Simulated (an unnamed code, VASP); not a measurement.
# Cross-check of CuI between VASP and the unnamed code

Aim: how closely do two programs agree when they are given the same cell, functional and k mesh? The cell is taken from a series of runs on this material, whose earlier steps may have relaxed or scaled it; both programs get it as it stands.

Method: plane waves, with VASP 6.6.1 beside it; single point at LDA, in the unnamed code.

### Step 1. Starting point

The cell holds 16 atoms: 8 Cu and 8 I. Cell: a = 8.574 Å, b = 8.574 Å, c = 24.960 Å, α = 90.0°, β = 90.0°, γ = 120.0°. It derives from CuI. Vacuum lies along c.

Coordinates:

```
Cu I
1.0
     8.57438    0.00000    0.00000
    -4.28719    7.42563    0.00000
     0.00000    0.00000   24.95959
Cu I
8 8
Direct
  0.50000 0.00000 0.30770
  0.50000 0.50000 0.30770
  0.00000 0.00000 0.30770
  0.00000 0.50000 0.30770
  0.66667 0.83333 0.44947
  0.66667 0.33333 0.44947
  0.16667 0.83333 0.44947
  0.16667 0.33333 0.44947
  0.16667 0.83333 0.34276
  0.16667 0.33333 0.34276
  0.66667 0.83333 0.34276
  0.66667 0.33333 0.34276
  0.33333 0.66667 0.47376
  0.33333 0.16667 0.47376
  0.83333 0.66667 0.47376
  0.83333 0.16667 0.47376
```

### Step 2. VASP: single point, LDA

With cell and atoms fixed, the geometry can't cause a difference; cores, projectors, grids and the points listed under the comparison can.

Lines of VASP's logs that name or quote its potential files are left out.

INCAR

```
SYSTEM = CuI
PREC = Accurate
ENCUT = 400
EDIFF = 1E-06
NELM = 100
ISMEAR = 0
SIGMA = 0.05
LREAL = .FALSE.
ALGO = Normal
GGA = CA
NBANDS = 89
LASPH = .TRUE.
LORBIT = 11
LWAVE = .FALSE.
LCHARG = .FALSE.
NCORE = 4
ISIF = 0
LDIPOL = .TRUE.
IDIPOL = 3
DIPOL = 0.5 0.5 0.394
LVHAR = .TRUE.
```

POSCAR

```
CuI
1.0
    8.5743768287      0.0000000000      0.0000000000
   -4.2871884143      7.4256281552      0.0000000000
    0.0000000000      0.0000000000     24.9595933526
Cu I
8 8
Direct
    0.5000000000      0.0000000000      0.3076973200
    0.5000000000      0.5000000000      0.3076973200
    0.0000000000      0.0000000000      0.3076973200
    0.0000000000      0.5000000000      0.3076973200
    0.6666666700      0.8333333300      0.4494704706
    0.6666666700      0.3333333300      0.4494704706
    0.1666666700      0.8333333300      0.4494704706
    0.1666666700      0.3333333300      0.4494704706
    0.1666666700      0.8333333300      0.3427587400
    0.1666666700      0.3333333300      0.3427587400
    0.6666666700      0.8333333300      0.3427587400
    0.6666666700      0.3333333300      0.3427587400
    0.3333333300      0.6666666700      0.4737604747
    0.3333333300      0.1666666700      0.4737604747
    0.8333333300      0.6666666700      0.4737604747
    0.8333333300      0.1666666700      0.4737604747
```

KPOINTS

```
Automatic mesh
0
Gamma
2 2 1
0 0 0
```

PAW data sets: Cu and I (LDA family, release 64).

Command:

```sh
mpirun -np 4 vasp_std
```

Numbers of over 12 decimals in the logs are rounded to 6 here.

What it wrote:

```text
[banner, memory and clock lines left out]
running    4 mpi-ranks, on    1 nodes
 distrk:  each k-point on    4 cores,    1 groups
 distr:  one band on    4 cores,    1 groups

 POSCAR found type information on POSCAR CuI
 POSCAR found :  2 types and      16 ions
 LDA part: xc-table for (Slater(with rela. corr.)+CA(PZ))
 , standard interpolation
 POSCAR, INCAR and KPOINTS ok, starting setup
 FFT: planning ... GRIDC
 FFT: planning ... GRID_SOFT
 FFT: planning ... GRID
 WAVECAR not read
 entering main loop
       N       E                     dE             d eps       ncg     rms          rms(c)
DAV:   1     0.112107868623E+04    0.11211E+04   -0.40684E+04   356   0.103E+03
DAV:   2     0.116113254435E+03   -0.10050E+04   -0.93253E+03   400   0.289E+02
DAV:   3    -0.422838049605E+02   -0.15840E+03   -0.15550E+03   496   0.135E+02
DAV:   4    -0.538814931481E+02   -0.11598E+02   -0.11503E+02   536   0.457E+01
DAV:   5    -0.541582752471E+02   -0.27678E+00   -0.27651E+00   551   0.729E+00    0.150E+01
DAV:   6    -0.529212874499E+02    0.12370E+01   -0.36526E+01   519   0.680E+01    0.988E+00
DAV:   7    -0.517113054232E+02    0.12100E+01   -0.90756E+00   504   0.454E+01    0.563E+00
DAV:   8    -0.518682008987E+02   -0.15690E+00   -0.22501E+00   519   0.107E+01    0.317E+00
DAV:   9    -0.517107959845E+02    0.15740E+00   -0.90294E-01   464   0.117E+01    0.155E+00
DAV:  10    -0.517181528751E+02   -0.73569E-02   -0.11412E-01   479   0.369E+00    0.121E+00
DAV:  11    -0.517174179351E+02    0.73494E-03   -0.14071E-02   464   0.213E+00    0.865E-01
DAV:  12    -0.517151460181E+02    0.22719E-02   -0.18795E-02   550   0.169E+00    0.292E-01
DAV:  13    -0.517152065806E+02   -0.60562E-04   -0.54139E-03   520   0.481E-01    0.233E-01
DAV:  14    -0.517152896179E+02   -0.83037E-04   -0.59606E-04   478   0.209E-01    0.200E-01
[...]
DAV:  23    -0.517171726724E+02   -0.40305E-05   -0.78608E-06   472   0.292E-02    0.259E-02
DAV:  24    -0.517171816890E+02   -0.90165E-05   -0.17043E-06   256   0.157E-02    0.120E-02
DAV:  25    -0.517172137778E+02   -0.32089E-04   -0.13503E-05   432   0.128E-02    0.993E-03
DAV:  26    -0.517172258657E+02   -0.12088E-04   -0.16120E-06   272   0.956E-03    0.118E-02
DAV:  27    -0.517172337103E+02   -0.78446E-05   -0.15415E-06   247   0.153E-02    0.110E-02
DAV:  28    -0.517172362388E+02   -0.25285E-05   -0.88337E-07   272   0.106E-02    0.506E-03
DAV:  29    -0.517172388366E+02   -0.25978E-05   -0.23978E-06   287   0.627E-03    0.116E-03
DAV:  30    -0.517172389424E+02   -0.10575E-06   -0.33546E-07   248   0.361E-03
   1 F= -.51717239E+02 E0= -.51717239E+02  d E =-.578580E-11
```

Parts of OUTCAR (step 2):

```text
ion  position               nearest neighbor table
   1  0.500  0.000  0.308-  12 2.63   9 2.63  11 2.63
   2  0.500  0.500  0.308-  11 2.63  10 2.63  12 2.63
   3  0.000  0.000  0.308-  10 2.63  11 2.63   9 2.63
   4  0.000  0.500  0.308-   9 2.63  12 2.63  10 2.63
   5  0.667  0.833  0.449-  15 2.55  16 2.55  13 2.55  11 2.66
   6  0.667  0.333  0.449-  16 2.55  15 2.55  14 2.55  12 2.66
   7  0.167  0.833  0.449-  13 2.55  14 2.55  15 2.55   9 2.66
   8  0.167  0.333  0.449-  14 2.55  13 2.55  16 2.55  10 2.66
   9  0.167  0.833  0.343-   4 2.63   1 2.63   3 2.63   7 2.66
  10  0.167  0.333  0.343-   3 2.63   2 2.63   4 2.63   8 2.66
  11  0.667  0.833  0.343-   2 2.63   3 2.63   1 2.63   5 2.66
  12  0.667  0.333  0.343-   1 2.63   4 2.63   2 2.63   6 2.66
  13  0.333  0.667  0.474-   7 2.55   8 2.55   5 2.55
  14  0.333  0.167  0.474-   8 2.55   7 2.55   6 2.55
  15  0.833  0.667  0.474-   5 2.55   6 2.55   7 2.55
  16  0.833  0.167  0.474-   6 2.55   5 2.55   8 2.55

  LATTYP: Found a hexagonal cell.
 ALAT       =     8.5743768287
 C/A-ratio  =     2.9109512972

 Subroutine GETGRP returns: Found  6 space group operations
 (whereof  6 operations were pure point group operations)

The static configuration has the point symmetry C_3v.

 Found      2 irreducible k-points:

   k-points           NKPTS =      2   k-points in BZ     NKDIM =      2   number of bands    NBANDS=     89

   dimension x,y,z NGX =    56 NGY =   56 NGZ =  168
   dimension x,y,z NGXF=   112 NGYF=  112 NGZF=  336

   ENCUT  =  400.0 eV  29.40 Ry    5.42 a.u.  13.98 13.98 40.70*2*pi/ulx,y,z

   NELECT =     144.0000    total number of electrons

 k-points in reciprocal lattice and weights: Automatic mesh
   0.00000000  0.00000000  0.00000000       0.250
   0.50000000  0.00000000  0.00000000       0.750

 dipolmoment           0.000000      0.000000      0.534855 electrons x Angstroem

 average (electrostatic) potential at core
       1 -73.5547       2 -73.5547       3 -73.5547       4 -73.5547       5 -73.1413
       6 -73.1413       7 -73.1413       8 -73.1413       9 -99.8495      10 -99.8495
      11 -99.8495      12 -99.8495      13 -98.7463      14 -98.7463      15 -98.7463
      16 -98.7463

 E-fermi :  -1.8483

 k-point     1 :       0.0000    0.0000    0.0000
  band No.  band energies     occupation
    ...
     68      -3.0839      2.00000
     69      -2.9527      2.00000
     70      -2.9527      2.00000
     71      -2.0808      2.00000
     72      -2.0808      2.00000
     73      -1.2809      0.00000
     74      -0.5928      0.00000
     75      -0.5928      0.00000
     76      -0.5928      0.00000
     77      -0.0538      0.00000
    ...

 k-point     2 :       0.5000    0.0000    0.0000
  band No.  band energies     occupation
    ...
     68      -3.0430      2.00000
     69      -3.0116      2.00000
     70      -3.0116      2.00000
     71      -2.6868      2.00000
     72      -2.6868      2.00000
     73      -0.6995      0.00000
     74      -0.6995      0.00000
     75      -0.3777      0.00000
     76      -0.3777      0.00000
     77       0.8974      0.00000
    ...

  energy-cutoff  :      400.00
  volume of cell :     1589.18
      direct lattice vectors                 reciprocal lattice vectors
     8.574376829  0.000000000  0.000000000     0.116626551  0.067334371  0.000000000
    -4.287188414  7.425628155  0.000000000     0.000000000  0.134668742  0.000000000
     0.000000000  0.000000000 24.959593353     0.000000000  0.000000000  0.040064755

 POSITION                                       TOTAL-FORCE (eV/Angst)
 -----------------------------------------------------------------------------------
      4.28719      0.00000      7.68000         0.000000     -0.000000      1.092741
      2.14359      3.71281      7.68000        -0.000000     -0.000000      1.092741
      0.00000      0.00000      7.68000         0.000000     -0.000000      1.092741
     -2.14359      3.71281      7.68000         0.000000     -0.000000      1.092741
      2.14359      6.18802     11.21860         0.000000     -0.000000     -0.002481
      4.28719      2.47521     11.21860         0.000000     -0.000000     -0.002481
     -2.14359      6.18802     11.21860         0.000000     -0.000000     -0.002481
      0.00000      2.47521     11.21860         0.000000     -0.000000     -0.002481
     -2.14359      6.18802      8.55512         0.000000      0.000000     -1.061756
      0.00000      2.47521      8.55512         0.000000      0.000000     -1.061756
      2.14359      6.18802      8.55512        -0.000000      0.000000     -1.061756
      4.28719      2.47521      8.55512        -0.000000      0.000000     -1.061756
     -0.00000      4.95042     11.82487         0.000000     -0.000000     -0.028505
      2.14359      1.23760     11.82487        -0.000000     -0.000000     -0.028505
      4.28719      4.95042     11.82487         0.000000     -0.000000     -0.028505
      6.43078      1.23760     11.82487         0.000000     -0.000000     -0.028505
 -----------------------------------------------------------------------------------
    total drift:                               -0.000055      0.000024      0.010896

  FREE ENERGIE OF THE ION-ELECTRON SYSTEM (eV)
  ---------------------------------------------------
  free  energy   TOTEN  =       -51.7172389424 eV

  energy  without entropy=      -51.7172389424  energy(sigma->0) =      -51.71723894

 vacuum level on the upper side and lower side of the slab         3.277         1.757

 total charge
# of ion       s       p       d       tot
------------------------------------------
    1        0.329   0.200   9.353   9.881
    2        0.329   0.200   9.353   9.881
    3        0.329   0.200   9.353   9.881
    4        0.329   0.200   9.353   9.881
    5        0.358   0.298   9.319   9.976
    6        0.358   0.298   9.319   9.976
    7        0.358   0.298   9.319   9.976
    8        0.358   0.298   9.319   9.976
    9        1.506   2.721   0.052   4.279
   10        1.506   2.721   0.052   4.279
   11        1.506   2.721   0.052   4.279
   12        1.506   2.721   0.052   4.279
   13        1.495   2.782   0.044   4.321
   14        1.495   2.782   0.044   4.321
   15        1.495   2.782   0.044   4.321
   16        1.495   2.782   0.044   4.321
--------------------------------------------------
tot         14.753  24.007  75.071 113.831
```

The gap is read on the k-mesh alone, so it is an upper bound where the band edges lie off the mesh.

[end of part 1 of 2]

[Lines on the potential files, build, host, timing and source positions are cut from VASP's logs without a mark.]

[Logs are printed without paths, hosts, clocks, repeated set-up lines and the standing remarks that a program may print on its own settings, such as how far it seeks lower states.]

[Hosts, paths, dates, database ids (printed as entryN), source tags and the programs' standing remarks are cut or masked in the printed files.]
